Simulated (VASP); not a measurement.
# Sr3BiP (P1) in VASP: single point with r2SCAN

Aim: the single point of Sr3BiP with r2SCAN.

All numbers are computed with VASP 6.6.1; they aren't measurements. Logs are shortened: lines on timing, memory, paths and dates and some standing lists are left out, and cuts for length are marked.

## 1. The cell of the first run

The typed cell holds 5 atoms: a = 5.786 Å, b = 5.786 Å, c = 5.786 Å, α = 90.00°, β = 90.00°, γ = 90.00°.

## 2. Single point, r2SCAN

File POSCAR:

```
Sr3BiP
1.0
    5.7863619146      0.0000000000      0.0000000000
    0.0000000000      5.7863619146      0.0000000000
    0.0000000000      0.0000000000      5.7863619146
Sr Bi P
3 1 1
Direct
    0.9953000000      0.5005900000      0.5061900000
    0.5328200000      0.9829600000      0.5105500000
    0.5190900000      0.5124600000      0.9948400000
    0.9614600000      0.0178600000      0.9977400000
    0.4950300000      0.5059000000      0.5083600000
```

File INCAR.step1:

```
SYSTEM = Sr3BiP
ALGO = Normal ; EDIFF = 1E-5
ENCUT = 550 ; GGA = PE
GGA_COMPAT = .FALSE. ; ISMEAR = 0
LASPH = .TRUE. ; LCHARG = .FALSE.
LREAL = .FALSE. ; LWAVE = .TRUE.
NBANDS = 33 ; NELM = 120
PREC = Accurate ; SIGMA = 0.1
```

File INCAR.step2:

```
SYSTEM = Sr3BiP
ALGO = Normal ; EDIFF = 1E-6
ENCUT = 550 ; GGA_COMPAT = .FALSE.
ISIF = 2 ; ISMEAR = 0
ISTART = 1 ; LASPH = .TRUE.
LCHARG = .FALSE. ; LMIXTAU = .TRUE.
LREAL = .FALSE. ; LWAVE = .FALSE.
METAGGA = R2SCAN ; NBANDS = 33
NELM = 120 ; PREC = Accurate
SIGMA = 0.1
```

File KPOINTS:

```
k-points
0
G
  3 3 3
  0 0 0
```

Potentials or basis: VASP PAW PBE potentials, release 64 (Sr_sv, Bi_d, P).

Command:

```sh
cat potpaw_PBE.64/Sr_sv/POTCAR potpaw_PBE.64/Bi_d/POTCAR potpaw_PBE.64/P/POTCAR > POTCAR
cp INCAR.step1 INCAR
mpirun -np 1 vasp_std > vasp.out
cp INCAR.step2 INCAR
mpirun -np 1 vasp_std > vasp.out
```

OUTCAR:

```text
SYSTEM = Sr3BiP
   EDIFF = 1E-6
   ENCUT = 550
   ISIF = 2
   ISMEAR = 0
   ISTART = 1
   LASPH = .TRUE.
   LREAL = .FALSE.
   METAGGA = R2SCAN
   NELM = 120
   PREC = Accurate

 ion  position               nearest neighbor table
   1  0.995  0.501  0.506-   5 2.89   5 2.89   2 3.87   3 3.95   4 3.99   2 4.02   3 4.04   4 4.06
                             4 4.13   3 4.15   2 4.18   4 4.20   3 4.24   2 4.32
   2  0.533  0.983  0.511-   5 2.77   5 3.03   4 3.76   1 3.87   4 3.87   3 3.91   1 4.02   3 4.04
                             3 4.15   1 4.18   3 4.28   1 4.32   4 4.35   4 4.45
   3  0.519  0.512  0.995-   5 2.82   5 2.97   4 3.84   4 3.89   2 3.91   1 3.95   2 4.04   1 4.04
                             1 4.15   2 4.15   1 4.24   2 4.28   4 4.31   4 4.35
   4  0.961  0.018  0.998-   2 3.76   3 3.84   2 3.87   3 3.89   1 3.99   1 4.06   1 4.13   1 4.20
                             3 4.31   2 4.35   3 4.35   2 4.45
   5  0.495  0.506  0.508-   2 2.77   3 2.82   1 2.89   1 2.89   3 2.97   2 3.03

  LATTYP: Found a simple cubic cell.
 ALAT       =     5.7863619146

  Lattice vectors:

 A1 = (   5.7863619146,   0.0000000000,   0.0000000000)
 A2 = (   0.0000000000,   5.7863619146,   0.0000000000)
 A3 = (   0.0000000000,   0.0000000000,   5.7863619146)

Analysis of symmetry for initial positions (statically):
=====================================================================
 Subroutine PRICEL returns:
 Original cell was already a primitive cell.

 Routine SETGRP: Setting up the symmetry group for a
 simple cubic supercell.

 Subroutine GETGRP returns: Found  1 space group operations
 (whereof  1 operations were pure point group operations)
 out of a pool of 48 trial point group operations.

The static configuration has the point symmetry C_1 .

Analysis of symmetry for dynamics (positions and initial velocities):
=====================================================================
 Subroutine PRICEL returns:
 Original cell was already a primitive cell.

 Routine SETGRP: Setting up the symmetry group for a
 simple cubic supercell.

 Subroutine GETGRP returns: Found  1 space group operations
 (whereof  1 operations were pure point group operations)
 out of a pool of 48 trial point group operations.

The dynamic configuration has the point symmetry C_1 .

 Subroutine INISYM returns: Found  1 space group operations
 (whereof  1 operations are pure point group operations),
 and found     1 'primitive' translations

----------------------------------------------------------------------------------------

                                     Primitive cell

  volume of cell :     193.7389

  direct lattice vectors                    reciprocal lattice vectors
     5.786361915  0.000000000  0.000000000     0.172820161  0.000000000  0.000000000
     0.000000000  5.786361915  0.000000000     0.000000000  0.172820161  0.000000000
     0.000000000  0.000000000  5.786361915     0.000000000  0.000000000  0.172820161

  length of vectors
     5.786361915  5.786361915  5.786361915     0.172820161  0.172820161  0.172820161

  position of ions in fractional coordinates (direct lattice)
     0.995300000  0.500590000  0.506190000
     0.532820000  0.982960000  0.510550000
     0.519090000  0.512460000  0.994840000
     0.961460000  0.017860000  0.997740000
     0.495030000  0.505900000  0.508360000

  ion indices of the primitive-cell ions
   primitive index   ion index
                 1           1
                 2           2
                 3           3
                 4           4
                 5           5

----------------------------------------------------------------------------------------

 KPOINTS: k-points

Automatic generation of k-mesh.
 Grid dimensions read from file:
 generate k-points for:    3    3    3

 Generating k-lattice:

  Cartesian coordinates                     Fractional coordinates (reciprocal lattice)
     0.057606720  0.000000000  0.000000000     0.333333333  0.000000000  0.000000000
     0.000000000  0.057606720  0.000000000     0.000000000  0.333333333  0.000000000
     0.000000000  0.000000000  0.057606720     0.000000000  0.000000000  0.333333333

  Length of vectors
     0.057606720  0.057606720  0.057606720

  Shift w.r.t. Gamma in fractional coordinates (k-lattice)
     0.000000000  0.000000000  0.000000000

 Subroutine IBZKPT returns following result:
 ===========================================

 Found     14 irreducible k-points:

 Following reciprocal coordinates:
            Coordinates               Weight
  0.000000  0.000000  0.000000      1.000000
  0.333333  0.000000  0.000000      2.000000
  0.000000  0.333333  0.000000      2.000000
  0.000000  0.000000  0.333333      2.000000
  0.333333  0.333333  0.000000      2.000000
  0.000000  0.333333  0.333333      2.000000
  0.333333  0.000000  0.333333      2.000000
 -0.333333  0.333333  0.000000      2.000000
 -0.333333  0.000000  0.333333      2.000000
  0.000000 -0.333333  0.333333      2.000000
  0.333333  0.333333  0.333333      2.000000
 -0.333333  0.333333  0.333333      2.000000
 -0.333333 -0.333333  0.333333      2.000000
  0.333333 -0.333333  0.333333      2.000000
   k-points           NKPTS =     14   k-points in BZ     NKDIM =     14   number of bands    NBANDS=     33
   number of dos      NEDOS =    301   number of ions     NIONS =      5
   total plane-waves  NPLWV = 110592
   dimension x,y,z NGX =    48 NGY =   48 NGZ =   48
   dimension x,y,z NGXF=    96 NGYF=   96 NGZF=   96
   ions per type =               3   1   1
   NGX,Y,Z   is equivalent  to a cutoff of  13.79, 13.79, 13.79 a.u.
   NGXF,Y,Z  is equivalent  to a cutoff of  27.58, 27.58, 27.58 a.u.
 SYSTEM =  Sr3BiP
   PREC   = accura    normal or accurate (medium, high low for compatibility)
   ISTART =      1    job   : 0-new  1-cont  2-samecut
   ICHARG =      0    charge: 1-file 2-atom 10-const
   ISPIN  =      1    spin polarized calculation?
   LNONCOLLINEAR =      F non collinear calculations
   LSORBIT =      F    spin-orbit coupling
   LASPH  =      T    aspherical Exc in radial PAW
   ENCUT  =  550.0 eV  40.42 Ry    6.36 a.u.  11.06 11.06 11.06*2*pi/ulx,y,z
   NELM   =    120;   NELMIN=  2; NELMDL=  0     # of ELM steps
   EDIFF  = 0.1E-05   stopping-criterion for ELM
   LREAL  =      F    real-space projection
   EDIFFG = 0.1E-04   stopping-criterion for IOM
   NSW    =      0    number of steps for IOM
   IBRION =     -1    ionic relax: 0-MD 1-quasi-New 2-CG
   NFREE  =      0    steps in history (QN), initial steepest desc. (CG)
   ISIF   =      2    stress and relaxation
   ISYM   =      2    0-nonsym 1-usesym 2-fastsym
   POTIM  = 0.5000    time-step for ionic-motion
   TEBEG  =    0.0;   TEEND  =   0.0 temperature during run
   PSTRESS=    0.0 pullay stress
   NELECT =      50.0000    total number of electrons
   NUPDOWN=      -1.0000    fix difference up-down
   EMIN   =  10.00;   EMAX   =-10.00  energy-range for DOS
   EFERMI =   0.00;   METHOD = LEGACY
   ISMEAR =     0;   SIGMA  =   0.10  broadening in eV -4-tet -1-fermi 0-gaus
   EFERMI_NEDOS =   21; number of points for ismear=-14 and -15
   IALGO  =     38    algorithm
   IMIX   =      4    mixing-type and parameters
     AMIX     =   0.40;   BMIX     =  1.00
     AMIX_MAG =   1.60;   BMIX_MAG =  1.00
  volume/ion in A,a.u.               =      38.75       261.48
  Fermi-wavevector in a.u.,A,eV,Ry     =   1.042300  1.969661 14.781212  1.086388
  Thomas-Fermi vector in A             =   2.176959
   LORBIT       =      0    0 simple, 1 ext, 2 COOP (PROOUT), +10 PAW based schemes
   METAGGA = R2SCAN    functional components
   LHFCALC =     F    Hartree Fock is set to
   AEXX    =    0.0000 exact exchange contribution
   IVDW    =     0    specifies the selected vdW correction
   LEPSILON=     F    determine dielectric tensor
   LRPA    =     F    only Hartree local field effects (RPA)
 non-spin polarized calculation
 Gauss-broadening in eV      SIGMA  =   0.10
  energy-cutoff  :      550.00
  volume of cell :      193.74
 maximum number of plane-waves:      5716
 NGX is ok and might be reduce to    48
   NGX = 23   NGY = 23   NGZ = 23

 number of electron      50.0000000 magnetization

 Free energy of the ion-electron system (eV)
  ---------------------------------------------------
  ext. energy  EPLUGINS =         0.00000000
  ---------------------------------------------------
  free energy    TOTEN  =      -118.15934667 eV

  energy without entropy =     -118.15934338  energy(sigma->0) =     -118.15934503

 E-fermi :   2.7163     XC(G=0):  -8.6060

 val. band max:        2.4428978519   @ k =   0.0000   0.0000   0.0000
 cond. band min:       2.9840534516   @ k =   0.0000   0.0000   0.0000
 fundamental gap:      0.5411555996
 Fermi energy:         2.7163163197

 k-point     1 :       0.0000    0.0000    0.0000
  band No.  band energies     occupation
      1     -34.4796      2.00000
      2     -34.3879      2.00000
      3     -34.3439      2.00000
      4     -19.3940      2.00000
      5     -19.3928      2.00000
      6     -19.3917      2.00000
[... 25 lines left out ...]
     32       6.8517      0.00000
     33       6.8838      0.00000

 k-point     2 :       0.3333    0.0000    0.0000
  band No.  band energies     occupation
      1     -34.4781      2.00000
      2     -34.3890      2.00000
      3     -34.3442      2.00000
      4     -19.3940      2.00000
      5     -19.3930      2.00000
      6     -19.3920      2.00000
[... 25 lines left out ...]
     32       6.2263      0.00000
     33       7.0936      0.00000

 k-point     3 :       0.0000    0.3333    0.0000
  band No.  band energies     occupation
      1     -34.4788      2.00000
      2     -34.3867      2.00000
      3     -34.3457      2.00000
      4     -19.3943      2.00000
      5     -19.3926      2.00000
      6     -19.3919      2.00000
[... 25 lines left out ...]
     32       6.3889      0.00000
     33       7.0286      0.00000

 k-point     4 :       0.0000    0.0000    0.3333
  band No.  band energies     occupation
      1     -34.4787      2.00000
      2     -34.3872      2.00000
      3     -34.3454      2.00000
      4     -19.3942      2.00000
      5     -19.3927      2.00000
      6     -19.3918      2.00000
[... 25 lines left out ...]
     32       6.2777      0.00000
     33       7.0870      0.00000

 k-point     5 :       0.3333    0.3333    0.0000
  band No.  band energies     occupation
      1     -34.4778      2.00000
      2     -34.3875      2.00000
      3     -34.3458      2.00000
      4     -19.3942      2.00000
      5     -19.3927      2.00000
      6     -19.3919      2.00000
[... 244 lines left out ...]
 k-point    12 :      -0.3333    0.3333    0.3333
  band No.  band energies     occupation
      1     -34.4775      2.00000
      2     -34.3870      2.00000
      3     -34.3463      2.00000
      4     -19.3942      2.00000
      5     -19.3925      2.00000
      6     -19.3919      2.00000
[... 25 lines left out ...]
     32       6.4731      0.00000
     33       6.6633      0.00000

 k-point    13 :      -0.3333   -0.3333    0.3333
  band No.  band energies     occupation
      1     -34.4775      2.00000
      2     -34.3870      2.00000
      3     -34.3464      2.00000
      4     -19.3942      2.00000
      5     -19.3925      2.00000
      6     -19.3918      2.00000
[... 25 lines left out ...]
     32       6.4727      0.00000
     33       6.6613      0.00000

 k-point    14 :       0.3333   -0.3333    0.3333
  band No.  band energies     occupation
      1     -34.4775      2.00000
      2     -34.3870      2.00000
      3     -34.3464      2.00000
      4     -19.3942      2.00000
      5     -19.3924      2.00000
      6     -19.3919      2.00000
[... 25 lines left out ...]
     32       6.4349      0.00000
     33       6.6878      0.00000

------------------------ aborting loop because EDIFF is reached ----------------------------------------

  FORCE on cell =-STRESS in cart. coord.  units (eV):
  Direction    XX          YY          ZZ          XY          YZ          ZX
  --------------------------------------------------------------------------------------
  -------------------------------------------------------------------------------------
  Total        0.2551240     -0.0266921     -0.1454779     -0.0732816     -0.0695173      0.1072192
  in kB        2.1098190     -0.2207376     -1.2030699     -0.6060221     -0.5748926      0.8866791
  external PRESSURE =       0.2286705 kB  Pullay stress =       0.0000000 kB

 VOLUME and BASIS-vectors are now :
 -----------------------------------------------------------------------------
  energy-cutoff  :      550.00
  volume of cell :      193.74
      direct lattice vectors                 reciprocal lattice vectors
     5.786361915  0.000000000  0.000000000     0.172820161  0.000000000  0.000000000
     0.000000000  5.786361915  0.000000000     0.000000000  0.172820161  0.000000000
     0.000000000  0.000000000  5.786361915     0.000000000  0.000000000  0.172820161

 POSITION                                       TOTAL-FORCE (eV/Angst)
 -----------------------------------------------------------------------------------
      5.75917      2.89659      2.92900         0.312361     -0.186597     -0.055192
      3.08309      5.68776      2.95423        -0.043509      1.168225     -0.081736
      3.00364      2.96528      5.75650        -0.009300     -0.188269      0.631918
      5.56336      0.10334      5.77328        -0.065884     -0.090877     -0.000601
      2.86442      2.92732      2.94155        -0.193667     -0.702482     -0.494388
 -----------------------------------------------------------------------------------
    total drift:                                0.001997     -0.000700     -0.000139

  FREE ENERGIE OF THE ION-ELECTRON SYSTEM (eV)
  ---------------------------------------------------
  free  energy   TOTEN  =      -118.1593466693 eV

  energy  without entropy=     -118.1593433809  energy(sigma->0) =     -118.15934503
```

It took 5 min on 1 thread of Intel Xeon (Emerald Rapids), shared host; peak memory 0.41 GiB.

Results:

* Free energy: -118.1593 eV
* Pressure: 0.0 GPa
* Largest force: 1.172 eV/Å
* Band gap on the k mesh: 0.54 eV

Forces in eV/Å, atoms in the order of the input:
```
Sr   0.312 -0.187 -0.055
Sr  -0.044  1.168 -0.082
Sr  -0.009 -0.188  0.632
Bi  -0.066 -0.091 -0.001
P   -0.194 -0.702 -0.494
```

Levels at points of the mesh, in eV from the valence-band top:
| k point | band 23 | band 24 | band 25 | band 26 | band 27 | band 28 |
| --- | --- | --- | --- | --- | --- | --- |
| (0.00, 0.00, 0.00) | -0.04 | -0.02 | 0.00 | 0.54 | 1.17 | 1.42 |

Caveat: the PAW data sets were made with another functional, which shifts forces and pressure a little; spin-orbit coupling is left out, which moves the levels of the heavy elements.
